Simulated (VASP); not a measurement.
# CrTe2 in VASP: band structure with PBE+D3(BJ)

Aim: the band structure of CrTe2 with PBE+D3(BJ).

Program: VASP 6.6.1. These are calculated values, not measurements. Logs are shortened: lines on timing, memory, paths and dates and some standing lists are left out, and cuts for length are marked.

### 1 The structure

The cell holds a slab with vacuum, 12 atoms: a = 3.723 Å, b = 3.723 Å, c = 39.672 Å, α = 90.00°, β = 90.00°, γ = 120.00°.

### 2 Band structure, PBE+D3(BJ), collinear spin, ferromagnetic start

Input file INCAR:

```
SYSTEM = CrTe2
PREC = Accurate
ENCUT = 520
EDIFF = 1E-6
ISMEAR = 0
SIGMA = 0.03
LREAL = .False.
LASPH = .True.
NELM = 150
ALGO = Normal
ISIF = 2
LWAVE = .False.
LCHARG = .False.
ISPIN = 2
MAGMOM = 0 0 0 0 0 0 0 0 3 3 3 3
LORBIT = 11
LMAXMIX = 4
LDIPOL = .True.
IDIPOL = 3
DIPOL = 0.5 0.5 0.500
GGA = PE
IVDW = 12
NBANDS = 64
AMIX = 0.2
BMIX = 1E-4
AMIX_MAG = 0.8
BMIX_MAG = 1E-4
LVHAR = .True.
LVACPOTAV = .True.
LUSENCCL = .False.
```

Input file KPOINTS:

```
Automatic mesh
0
Gamma
  6 6 1
  0 0 0
```

Input file POSCAR:

```
CrTe2                                   
1.0
    3.7232383170     -0.0000000002      0.0000000000
   -1.8616191538      3.2244189702      0.0000000000
    0.0000000000      0.0000000000     39.6720939700
  Te              Cr            
     8     4
Direct
     0.3333333300000021    0.6666666599999971    0.2337818202491594
     0.6666666699999979    0.3333333400000029    0.3141751135704590
     0.3333333300000021    0.6666666599999971    0.3851464329872060
     0.6666666699999979    0.3333333400000029    0.4641903670960578
     0.3333333300000021    0.6666666599999971    0.5358096329039422
     0.6666666699999979    0.3333333400000029    0.6148535670127938
     0.3333333300000021    0.6666666599999971    0.6858248864295412
     0.6666666699999979    0.3333333400000029    0.7662181797508406
     0.0000000000000000    0.0000000000000000    0.2742400685446089
     0.0000000000000000    0.0000000000000000    0.4247160888996629
     0.0000000000000000    0.0000000000000000    0.5752839111003371
     0.0000000000000000    0.0000000000000000    0.7257599314553913
```

Input file KPOINTS_OPT:

```
explicit points
3
Reciprocal
 0.0000000000  0.0000000000  0.0000000000 1
 0.5000000000  0.0000000000  0.0000000000 1
 0.3333333300  0.3333333300  0.0000000000 1
```

Potentials or basis: VASP PAW PBE potentials, release 64 (Te, Cr_pv).

Command:

```bash
cat potpaw_PBE.64/Te/POTCAR potpaw_PBE.64/Cr_pv/POTCAR > POTCAR
mpirun -np 1 vasp_std > vasp.out
```

OUTCAR:

```text
SYSTEM = CrTe2
   PREC = Accurate
   ENCUT = 520
   EDIFF = 1E-6
   ISMEAR = 0
   LREAL = .False.
   LASPH = .True.
   NELM = 150
   ISIF = 2
   ISPIN = 2
   LORBIT = 11
   GGA = PE
   IVDW = 12
   AMIX = 0.2
   AMIX_MAG = 0.8
 IVDW          = 12

 ion  position               nearest neighbor table
   1  0.333  0.667  0.234-   9 2.68   9 2.68   9 2.68
   2  0.667  0.333  0.314-   9 2.67   9 2.67   9 2.67   3 3.54   3 3.54   3 3.54
   3  0.333  0.667  0.385-  10 2.66  10 2.66  10 2.66   2 3.54   2 3.54   2 3.54
   4  0.667  0.333  0.464-  10 2.66  10 2.66  10 2.66   5 3.56   5 3.56   5 3.56
   5  0.333  0.667  0.536-  11 2.66  11 2.66  11 2.66   4 3.56   4 3.56   4 3.56
   6  0.667  0.333  0.615-  11 2.66  11 2.66  11 2.66   7 3.54   7 3.54   7 3.54
   7  0.333  0.667  0.686-  12 2.67  12 2.67  12 2.67   6 3.54   6 3.54   6 3.54
   8  0.667  0.333  0.766-  12 2.68  12 2.68  12 2.68
   9  0.000  0.000  0.274-   2 2.67   2 2.67   2 2.67   1 2.68   1 2.68   1 2.68
  10  0.000  0.000  0.425-   4 2.66   4 2.66   4 2.66   3 2.66   3 2.66   3 2.66
  11  0.000  0.000  0.575-   5 2.66   5 2.66   5 2.66   6 2.66   6 2.66   6 2.66
  12  0.000  0.000  0.726-   7 2.67   7 2.67   7 2.67   8 2.68   8 2.68   8 2.68

  LATTYP: Found a hexagonal cell.
 ALAT       =     3.7232383170
 C/A-ratio  =    10.6552658176

  Lattice vectors:

 A1 = (   3.7232383170,  -0.0000000002,   0.0000000000)
 A2 = (  -1.8616191538,   3.2244189702,   0.0000000000)
 A3 = (   0.0000000000,   0.0000000000,  39.6720939700)

Analysis of symmetry for initial positions (statically):
=====================================================================
 Subroutine PRICEL returns:
 Original cell was already a primitive cell.

 Routine SETGRP: Setting up the symmetry group for a
 hexagonal supercell.

 Subroutine GETGRP returns: Found 12 space group operations
 (whereof 12 operations were pure point group operations)
 out of a pool of 24 trial point group operations.

The static configuration has the point symmetry D_3d.

Analysis of symmetry for dynamics (positions and initial velocities):
=====================================================================
 Subroutine PRICEL returns:
 Original cell was already a primitive cell.

 Routine SETGRP: Setting up the symmetry group for a
 hexagonal supercell.

 Subroutine GETGRP returns: Found 12 space group operations
 (whereof 12 operations were pure point group operations)
 out of a pool of 24 trial point group operations.

The dynamic configuration has the point symmetry D_3d.

Analysis of structural, dynamic, and magnetic symmetry:
=====================================================================
 Subroutine PRICEL returns:
 Original cell was already a primitive cell.

 Routine SETGRP: Setting up the symmetry group for a
 hexagonal supercell.

 Subroutine GETGRP returns: Found 12 space group operations
 (whereof 12 operations were pure point group operations)
 out of a pool of 24 trial point group operations.

The overall configuration has the point symmetry D_3d.

 Subroutine INISYM returns: Found 12 space group operations
 (whereof 12 operations are pure point group operations),
 and found     1 'primitive' translations

----------------------------------------------------------------------------------------

                                     Primitive cell

  volume of cell :     476.2746

  direct lattice vectors                    reciprocal lattice vectors
     3.723238317 -0.000000000  0.000000000     0.268583398  0.155066697 -0.000000000
    -1.861619154  3.224418970  0.000000000     0.000000000  0.310133394 -0.000000000
     0.000000000  0.000000000 39.672093970    -0.000000000 -0.000000000  0.025206635

  length of vectors
     3.723238317  3.723238318 39.672093970     0.310133394  0.310133394  0.025206635

  position of ions in fractional coordinates (direct lattice)
     0.333333330  0.666666660  0.233781820
     0.666666670  0.333333340  0.314175114
     0.333333330  0.666666660  0.385146433
     0.666666670  0.333333340  0.464190367
     0.333333330  0.666666660  0.535809633
[... 79 lines left out ...]
   NSW    =      0    number of steps for IOM
   IBRION =     -1    ionic relax: 0-MD 1-quasi-New 2-CG
   NFREE  =      0    steps in history (QN), initial steepest desc. (CG)
   ISIF   =      2    stress and relaxation
   ISYM   =      2    0-nonsym 1-usesym 2-fastsym
   POTIM  = 0.5000    time-step for ionic-motion
   TEBEG  =    0.0;   TEEND  =   0.0 temperature during run
   PSTRESS=    0.0 pullay stress
   NELECT =      96.0000    total number of electrons
   NUPDOWN=      -1.0000    fix difference up-down
   EMIN   =  10.00;   EMAX   =-10.00  energy-range for DOS
   EFERMI =   0.00;   METHOD = LEGACY
   ISMEAR =     0;   SIGMA  =   0.03  broadening in eV -4-tet -1-fermi 0-gaus
   EFERMI_NEDOS =   21; number of points for ismear=-14 and -15
   IALGO  =     38    algorithm
   IMIX   =      4    mixing-type and parameters
     AMIX     =   0.20;   BMIX     =  0.00
     AMIX_MAG =   0.80;   BMIX_MAG =  0.00
  volume/ion in A,a.u.               =      39.69       267.84
  Fermi-wavevector in a.u.,A,eV,Ry     =   0.959871  1.813893 12.535754  0.921352
  Thomas-Fermi vector in A             =   2.089105
   LORBIT       =     11    0 simple, 1 ext, 2 COOP (PROOUT), +10 PAW based schemes
   GGA     = PE    functional components
   LHFCALC =     F    Hartree Fock is set to
   AEXX    =    0.0000 exact exchange contribution
   IVDW    =    12    specifies the selected vdW correction
   LEPSILON=     F    determine dielectric tensor
   LRPA    =     F    only Hartree local field effects (RPA)
 spin polarized calculation
 Gauss-broadening in eV      SIGMA  =   0.03
  energy-cutoff  :      520.00
  volume of cell :      476.27
 maximum number of plane-waves:     12856
 NGX is ok and might be reduce to    28
   NGX = 13   NGY = 13   NGZ =147

 number of electron      96.0000000 magnetization      12.0000000

 dipolmoment           0.000000      0.000000      0.000000 electrons x Angstroem

 number of electron      96.0000013 magnetization       4.3902410

 dipolmoment           0.000000      0.000000     -0.000000 electrons x Angstroem

 Free energy of the ion-electron system (eV)
  ---------------------------------------------------
  ext. energy  EPLUGINS =         0.00000000
  ---------------------------------------------------
  free energy    TOTEN  =       -63.83024795 eV

  energy without entropy =      -63.81823734  energy(sigma->0) =      -63.82424264

 E-fermi :   2.7337     XC(G=0):  -6.5818

 val. band max:        2.7133782902   @ k =   0.3333   0.1667   0.0000
 cond. band min:       2.7352706681   @ k =   0.1667   0.0000   0.0000
 fundamental gap:      0.0218923779
 Fermi energy:         2.7337451712

 spin component 1

 k-point     1 :       0.0000    0.0000    0.0000
  band No.  band energies     occupation
      1     -41.1314      1.00000
      2     -41.1314      1.00000
      3     -41.1187      1.00000
      4     -41.1187      1.00000
      5     -41.1187      1.00000
      6     -41.1187      1.00000
[... 430 lines left out ...]
     59       4.2260      0.00000
     60       4.2260      0.00000
 Fermi energy:         2.7337451712

 spin component 2

 k-point     1 :       0.0000    0.0000    0.0000
  band No.  band energies     occupation
      1     -40.5746      1.00000
      2     -40.5746      1.00000
      3     -40.4694      1.00000
      4     -40.4694      1.00000
      5     -40.4694      1.00000
      6     -40.4694      1.00000
[... 430 lines left out ...]
     59       4.9522      0.00000
     60       4.9522      0.00000
 [bands above 60 left out]

------------------------ aborting loop because EDIFF is reached ----------------------------------------

 Edisp (eV)   -6.02993

 E8    (eV) :    -2.7772

  FORCE on cell =-STRESS in cart. coord.  units (eV):
  Direction    XX          YY          ZZ          XY          YZ          ZX
  --------------------------------------------------------------------------------------
  -------------------------------------------------------------------------------------
  Total      -5.17220    -5.17220    -1.76803    -0.00000    -0.00000    -0.00000
  in kB     -17.39917   -17.39917    -5.94761    -0.00000    -0.00000    -0.00000
  external pressure =      -13.58 kB  Pullay stress =        0.00 kB

 VOLUME and BASIS-vectors are now :
 -----------------------------------------------------------------------------
  energy-cutoff  :      520.00
  volume of cell :      476.27
      direct lattice vectors                 reciprocal lattice vectors
     3.723238317 -0.000000000  0.000000000     0.268583398  0.155066697 -0.000000000
    -1.861619154  3.224418970  0.000000000     0.000000000  0.310133394 -0.000000000
     0.000000000  0.000000000 39.672093970    -0.000000000 -0.000000000  0.025206635

 POSITION                                       TOTAL-FORCE (eV/Angst)
 -----------------------------------------------------------------------------------
      0.00000      2.14961      9.27461        -0.000000      0.000000      0.193380
      1.86162      1.07481     12.46398         0.000000     -0.000000     -0.200543
      0.00000      2.14961     15.27957         0.000000     -0.000000     -0.004436
      1.86162      1.07481     18.41540        -0.000000     -0.000000      0.004622
      0.00000      2.14961     21.25669         0.000000      0.000000     -0.004622
      1.86162      1.07481     24.39253        -0.000000     -0.000000      0.004436
      0.00000      2.14961     27.20811        -0.000000      0.000000      0.200543
      1.86162      1.07481     30.39748         0.000000      0.000000     -0.193380
      0.00000      0.00000     10.87968        -0.000000      0.000000      0.041332
      0.00000      0.00000     16.84938        -0.000000      0.000000     -0.011278
      0.00000      0.00000     22.82272        -0.000000      0.000000      0.011278
      0.00000      0.00000     28.79242        -0.000000      0.000000     -0.041332
 -----------------------------------------------------------------------------------
    total drift:                                0.000000      0.000000      0.000000

  FREE ENERGIE OF THE ION-ELECTRON SYSTEM (eV)
  ---------------------------------------------------
  free  energy   TOTEN  =       -69.8601788364 eV

  energy  without entropy=      -69.8481682214  energy(sigma->0) =      -69.85417353

 vacuum level on the upper side and lower side of the slab         7.476         7.476

 total charge

# of ion       s       p       d       tot
------------------------------------------
    1        1.387   1.938   0.044   3.370
    2        1.391   1.926   0.055   3.373
    3        1.385   1.974   0.048   3.407
    4        1.387   1.970   0.048   3.405
    5        1.387   1.970   0.048   3.405
    6        1.385   1.974   0.048   3.407
    7        1.391   1.926   0.055   3.373
    8        1.387   1.938   0.044   3.370
    9        0.293   6.238   4.173  10.704
   10        0.288   6.254   4.187  10.729
   11        0.288   6.254   4.187  10.729
   12        0.293   6.238   4.173  10.704
--------------------------------------------------
tot         12.263  40.601  17.110  69.975

 magnetization (x)

# of ion       s       p       d       tot
------------------------------------------
    1        0.001   0.019  -0.000   0.020
    2       -0.002   0.009  -0.000   0.006
    3       -0.002  -0.134   0.007  -0.129
    4       -0.004  -0.153   0.007  -0.150
    5       -0.004  -0.153   0.007  -0.150
    6       -0.002  -0.134   0.007  -0.129
    7       -0.002   0.009  -0.000   0.006
    8        0.001   0.019  -0.000   0.020
    9        0.003  -0.004  -0.313  -0.314
   10        0.044   0.026   2.628   2.698
   11        0.044   0.026   2.628   2.698
   12        0.003  -0.004  -0.313  -0.314
--------------------------------------------------
tot          0.081  -0.475   4.656   4.263
```

It took 26 min on 1 × NVIDIA H100 80GB with 1 thread of AMD EPYC 7R13 (Zen 3), shared host; peak memory 1.9 GiB.

Results:

```
Free energy                                           : -69.8602 eV
Largest force                                         : 0.201 eV/Å
Band gap along the path                               : none (metal or under the smearing width)
Net moment                                            : 4.39 μB per cell
Site moments                                          : Te +0.02, +0.01, -0.13, -0.15; Cr -0.31, +2.70 μB
Valence electrons inside the program's atomic spheres : Te 3.37, 3.41, 3.40; Cr 10.70, 10.73
Dispersion energy per atom                            : -0.502 eV
Work function of the upper face                       : 4.74 eV
Work function of the lower face                       : 4.74 eV
```

Forces on the atoms (eV/Å):
```
Te   0.000  0.000  0.193
Te   0.000  0.000 -0.201
Te   0.000  0.000 -0.004
Te   0.000  0.000  0.005
Te   0.000  0.000 -0.005
Te   0.000  0.000  0.004
Te   0.000  0.000  0.201
Te   0.000  0.000 -0.193
Cr   0.000  0.000  0.041
Cr   0.000  0.000 -0.011
Cr   0.000  0.000  0.011
Cr   0.000  0.000 -0.041
```

Caveat: spin-orbit coupling is left out, which moves the levels of the heavy elements; only a ferromagnetic start was run, and an antiferromagnetic order may lie lower in energy.
